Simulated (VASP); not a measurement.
# TiPd3 (Pm-3m) in VASP: further runs, part 2 of 3

VASP 6.6.1. Earlier steps stand in the parts before.

## 3. Single point, r2SCAN

This run uses another cell than the first one, of 14.48 Å³/atom.

Input file POSCAR:

```
TiPd3
1.0
    3.8692429800      0.0000000000      0.0000000000
    0.0000000000      3.8692429800      0.0000000000
    0.0000000000      0.0000000000      3.8692429800
Ti Pd
1 3
Direct
    0.0000000000      0.0000000000      0.0000000000
    0.0000000000      0.5000000000      0.5000000000
    0.5000000000      0.0000000000      0.5000000000
    0.5000000000      0.5000000000      0.0000000000
```

Input file INCAR.step1:

```
PREC = Accurate
ENCUT = 520
ISMEAR = -1
SIGMA = 0.1
LREAL = F
LASPH = T
NELM = 80
NBANDS = 29
GGA = PE
ALGO = Normal
EDIFF = 1E-4
LWAVE = T
LCHARG = F
```

Input file INCAR.step2:

```
PREC = Accurate
ENCUT = 520
EDIFF = 1E-7
ISMEAR = -1
SIGMA = 0.1
LREAL = F
LASPH = T
NELM = 80
ALGO = Normal
ISIF = 2
LWAVE = F
LCHARG = F
METAGGA = R2SCAN
LMIXTAU = T
NBANDS = 29
ISTART = 1
```

Input file KPOINTS:

```
regular mesh
0
Gamma
  9 9 9
```

Potentials or basis: VASP PAW PBE potentials, release 64 (Ti_sv, Pd).

Run with:

```
cat potpaw_PBE.64/Ti_sv/POTCAR potpaw_PBE.64/Pd/POTCAR > POTCAR
cp INCAR.step1 INCAR
mpirun -np 1 vasp_std > vasp.out
cp INCAR.step2 INCAR
mpirun -np 1 vasp_std > vasp.out
```

OUTCAR:

```text
PREC = Accurate
   ENCUT = 520
   EDIFF = 1E-7
   ISMEAR = -1
   LREAL = F
   LASPH = T
   NELM = 80
   ISIF = 2
   METAGGA = R2SCAN
   ISTART = 1

 ion  position               nearest neighbor table
   1  0.000  0.000  0.000-   2 2.74   3 2.74   4 2.74   2 2.74   3 2.74   2 2.74   4 2.74   2 2.74
                             3 2.74   4 2.74   3 2.74   4 2.74
   2  0.000  0.500  0.500-   1 2.74   3 2.74   4 2.74   1 2.74   4 2.74   1 2.74   3 2.74   1 2.74
                             3 2.74   4 2.74   4 2.74   3 2.74
   3  0.500  0.000  0.500-   1 2.74   2 2.74   4 2.74   1 2.74   4 2.74   2 2.74   4 2.74   4 2.74
                             1 2.74   2 2.74   1 2.74   2 2.74
   4  0.500  0.500  0.000-   1 2.74   2 2.74   3 2.74   2 2.74   3 2.74   1 2.74   3 2.74   3 2.74
                             1 2.74   2 2.74   2 2.74   1 2.74

  LATTYP: Found a simple cubic cell.
 ALAT       =     3.8692429800

  Lattice vectors:

 A1 = (   3.8692429800,   0.0000000000,   0.0000000000)
 A2 = (   0.0000000000,   3.8692429800,   0.0000000000)
 A3 = (   0.0000000000,   0.0000000000,   3.8692429800)

Analysis of symmetry for initial positions (statically):
=====================================================================
 Subroutine PRICEL returns:
 Original cell was already a primitive cell.

 Routine SETGRP: Setting up the symmetry group for a
 simple cubic supercell.

 Subroutine GETGRP returns: Found 48 space group operations
 (whereof 48 operations were pure point group operations)
 out of a pool of 48 trial point group operations.

The static configuration has the point symmetry O_h .

Analysis of symmetry for dynamics (positions and initial velocities):
=====================================================================
 Subroutine PRICEL returns:
 Original cell was already a primitive cell.

 Routine SETGRP: Setting up the symmetry group for a
 simple cubic supercell.

 Subroutine GETGRP returns: Found 48 space group operations
 (whereof 48 operations were pure point group operations)
 out of a pool of 48 trial point group operations.

The dynamic configuration has the point symmetry O_h .

 Subroutine INISYM returns: Found 48 space group operations
 (whereof 48 operations are pure point group operations),
 and found     1 'primitive' translations

----------------------------------------------------------------------------------------

                                     Primitive cell

  volume of cell :      57.9266

  direct lattice vectors                    reciprocal lattice vectors
     3.869242980  0.000000000  0.000000000     0.258448489  0.000000000  0.000000000
     0.000000000  3.869242980  0.000000000     0.000000000  0.258448489  0.000000000
     0.000000000  0.000000000  3.869242980     0.000000000  0.000000000  0.258448489

  length of vectors
     3.869242980  3.869242980  3.869242980     0.258448489  0.258448489  0.258448489

  position of ions in fractional coordinates (direct lattice)
     0.000000000  0.000000000  0.000000000
     0.000000000  0.500000000  0.500000000
     0.500000000  0.000000000  0.500000000
     0.500000000  0.500000000  0.000000000

  ion indices of the primitive-cell ions
   primitive index   ion index
                 1           1
                 2           2
                 3           3
                 4           4

----------------------------------------------------------------------------------------

 KPOINTS: regular mesh

Automatic generation of k-mesh.
 Grid dimensions read from file:
 generate k-points for:    9    9    9

 Generating k-lattice:

  Cartesian coordinates                     Fractional coordinates (reciprocal lattice)
     0.028716499  0.000000000  0.000000000     0.111111111  0.000000000  0.000000000
     0.000000000  0.028716499  0.000000000     0.000000000  0.111111111  0.000000000
     0.000000000  0.000000000  0.028716499     0.000000000  0.000000000  0.111111111

  Length of vectors
     0.028716499  0.028716499  0.028716499

  Shift w.r.t. Gamma in fractional coordinates (k-lattice)
     0.000000000  0.000000000  0.000000000

 Subroutine IBZKPT returns following result:
 ===========================================

 Found     35 irreducible k-points:

 Following reciprocal coordinates:
            Coordinates               Weight
  0.000000  0.000000  0.000000      1.000000
  0.111111  0.000000  0.000000      6.000000
  0.222222  0.000000  0.000000      6.000000
  0.333333  0.000000  0.000000      6.000000
  0.444444  0.000000  0.000000      6.000000
  0.111111  0.111111  0.000000     12.000000
[... 16 lines left out ...]
  0.333333  0.333333  0.111111     24.000000
  0.444444  0.333333  0.111111     48.000000
 [... further k-points ...]
   k-points           NKPTS =     35   k-points in BZ     NKDIM =     35   number of bands    NBANDS=     29
   number of dos      NEDOS =    301   number of ions     NIONS =      4
   total plane-waves  NPLWV =  27000
   dimension x,y,z NGX =    30 NGY =   30 NGZ =   30
   dimension x,y,z NGXF=    60 NGYF=   60 NGZF=   60
   ions per type =               1   3
   NGX,Y,Z   is equivalent  to a cutoff of  12.89, 12.89, 12.89 a.u.
   NGXF,Y,Z  is equivalent  to a cutoff of  25.78, 25.78, 25.78 a.u.
 SYSTEM =  unknown system
   PREC   = accura    normal or accurate (medium, high low for compatibility)
   ISTART =      1    job   : 0-new  1-cont  2-samecut
   ICHARG =      0    charge: 1-file 2-atom 10-const
   ISPIN  =      1    spin polarized calculation?
   LNONCOLLINEAR =      F non collinear calculations
   LSORBIT =      F    spin-orbit coupling
   LASPH  =      T    aspherical Exc in radial PAW
   ENCUT  =  520.0 eV  38.22 Ry    6.18 a.u.   7.19  7.19  7.19*2*pi/ulx,y,z
   NELM   =     80;   NELMIN=  2; NELMDL=  0     # of ELM steps
   EDIFF  = 0.1E-06   stopping-criterion for ELM
   LREAL  =      F    real-space projection
   EDIFFG = 0.1E-05   stopping-criterion for IOM
   NSW    =      0    number of steps for IOM
   IBRION =     -1    ionic relax: 0-MD 1-quasi-New 2-CG
   NFREE  =      0    steps in history (QN), initial steepest desc. (CG)
   ISIF   =      2    stress and relaxation
   ISYM   =      2    0-nonsym 1-usesym 2-fastsym
   POTIM  = 0.5000    time-step for ionic-motion
   TEBEG  =    0.0;   TEEND  =   0.0 temperature during run
   PSTRESS=    0.0 pullay stress
   NELECT =      42.0000    total number of electrons
   NUPDOWN=      -1.0000    fix difference up-down
   EMIN   =  10.00;   EMAX   =-10.00  energy-range for DOS
   EFERMI =   0.00;   METHOD = LEGACY
   ISMEAR =    -1;   SIGMA  =   0.10  broadening in eV -4-tet -1-fermi 0-gaus
   EFERMI_NEDOS =   21; number of points for ismear=-14 and -15
   IALGO  =     38    algorithm
   IMIX   =      4    mixing-type and parameters
     AMIX     =   0.40;   BMIX     =  1.00
     AMIX_MAG =   1.60;   BMIX_MAG =  1.00
  volume/ion in A,a.u.               =      14.48        97.73
  Fermi-wavevector in a.u.,A,eV,Ry     =   1.470727  2.779270 29.429898  2.163037
  Thomas-Fermi vector in A             =   2.585948
   LORBIT       =      0    0 simple, 1 ext, 2 COOP (PROOUT), +10 PAW based schemes
   METAGGA = R2SCAN    functional components
   LHFCALC =     F    Hartree Fock is set to
   AEXX    =    0.0000 exact exchange contribution
   IVDW    =     0    specifies the selected vdW correction
   LEPSILON=     F    determine dielectric tensor
   LRPA    =     F    only Hartree local field effects (RPA)
 non-spin polarized calculation
  energy-cutoff  :      520.00
  volume of cell :       57.93
 maximum number of plane-waves:      1584
 NGX is ok and might be reduce to    30
   NGX = 15   NGY = 15   NGZ = 15

 number of electron      42.0000014 magnetization

 Free energy of the ion-electron system (eV)
  ---------------------------------------------------
  ext. energy  EPLUGINS =         0.00000000
  ---------------------------------------------------
  free energy    TOTEN  =       -84.45013391 eV

  energy without entropy =      -84.40461383  energy(sigma->0) =      -84.42737387

 E-fermi :  10.9914     XC(G=0): -14.1644

 val. band max:       10.9865993435   @ k =   0.4444   0.0000   0.0000
 cond. band min:      11.1092613396   @ k =   0.4444   0.1111   0.0000
 fundamental gap:      0.1226619960
 Fermi energy:        10.9913659362

 k-point     1 :       0.0000    0.0000    0.0000
  band No.  band energies     occupation
      1     -49.5689      2.00000
      2     -24.7389      2.00000
      3     -24.7389      2.00000
      4     -24.7389      2.00000
      5       2.7013      2.00000
      6       4.4664      2.00000
[... 757 lines left out ...]
     28      15.7149      0.00000
     29      19.6961      0.00000

 [... further k-points ...]
[... 5 lines left out ...]
  --------------------------------------------------------------------------------------
  -------------------------------------------------------------------------------------
  Total        1.7276481      1.7276481      1.7276481      0.0000000     -0.0000000      0.0000000
  in kB       47.7845889     47.7845889     47.7845889      0.0000000     -0.0000000      0.0000000
  external PRESSURE =      47.7845889 kB  Pullay stress =       0.0000000 kB

 VOLUME and BASIS-vectors are now :
 -----------------------------------------------------------------------------
  energy-cutoff  :      520.00
  volume of cell :       57.93
      direct lattice vectors                 reciprocal lattice vectors
     3.869242980  0.000000000  0.000000000     0.258448489  0.000000000  0.000000000
     0.000000000  3.869242980  0.000000000     0.000000000  0.258448489  0.000000000
     0.000000000  0.000000000  3.869242980     0.000000000  0.000000000  0.258448489

 POSITION                                       TOTAL-FORCE (eV/Angst)
 -----------------------------------------------------------------------------------
      0.00000      0.00000      0.00000         0.000000      0.000000      0.000000
      0.00000      1.93462      1.93462         0.000000      0.000000      0.000000
      1.93462      0.00000      1.93462         0.000000      0.000000      0.000000
      1.93462      1.93462      0.00000         0.000000      0.000000      0.000000
 -----------------------------------------------------------------------------------
    total drift:                                0.000000      0.000000     -0.000000

  FREE ENERGIE OF THE ION-ELECTRON SYSTEM (eV)
  ---------------------------------------------------
  free  energy   TOTEN  =       -84.4501339113 eV

  energy  without entropy=      -84.4046138282  energy(sigma->0) =      -84.42737387
```

Wall time 1.8 min (1 thread of Intel Xeon 6975P-C (Granite Rapids), shared host); peak memory 0.2 GiB.

What came out:

```yaml
Free_energy: -84.4501 eV
Pressure: 4.8 GPa
Band_gap_on_the_k_mesh: zero (bands 21 and 22 overlap by 1.33 eV)
```

Levels at points of the mesh, in eV from the Fermi level:
| k point | band 17 | band 18 | band 19 | band 20 | band 21 | band 22 | band 23 | band 24 | band 25 | band 26 |
| --- | --- | --- | --- | --- | --- | --- | --- | --- | --- | --- |
| (0.00, 0.00, 0.00) | -1.13 | -0.60 | -0.60 | -0.60 | 1.32 | 1.32 | 1.91 | 1.91 | 1.91 | 2.65 |

Caveat: the pressure is far from zero, so the cell isn’t at rest at this level; the potentials were made for another functional, which shifts forces and pressure.

[end of part 2 of 3]
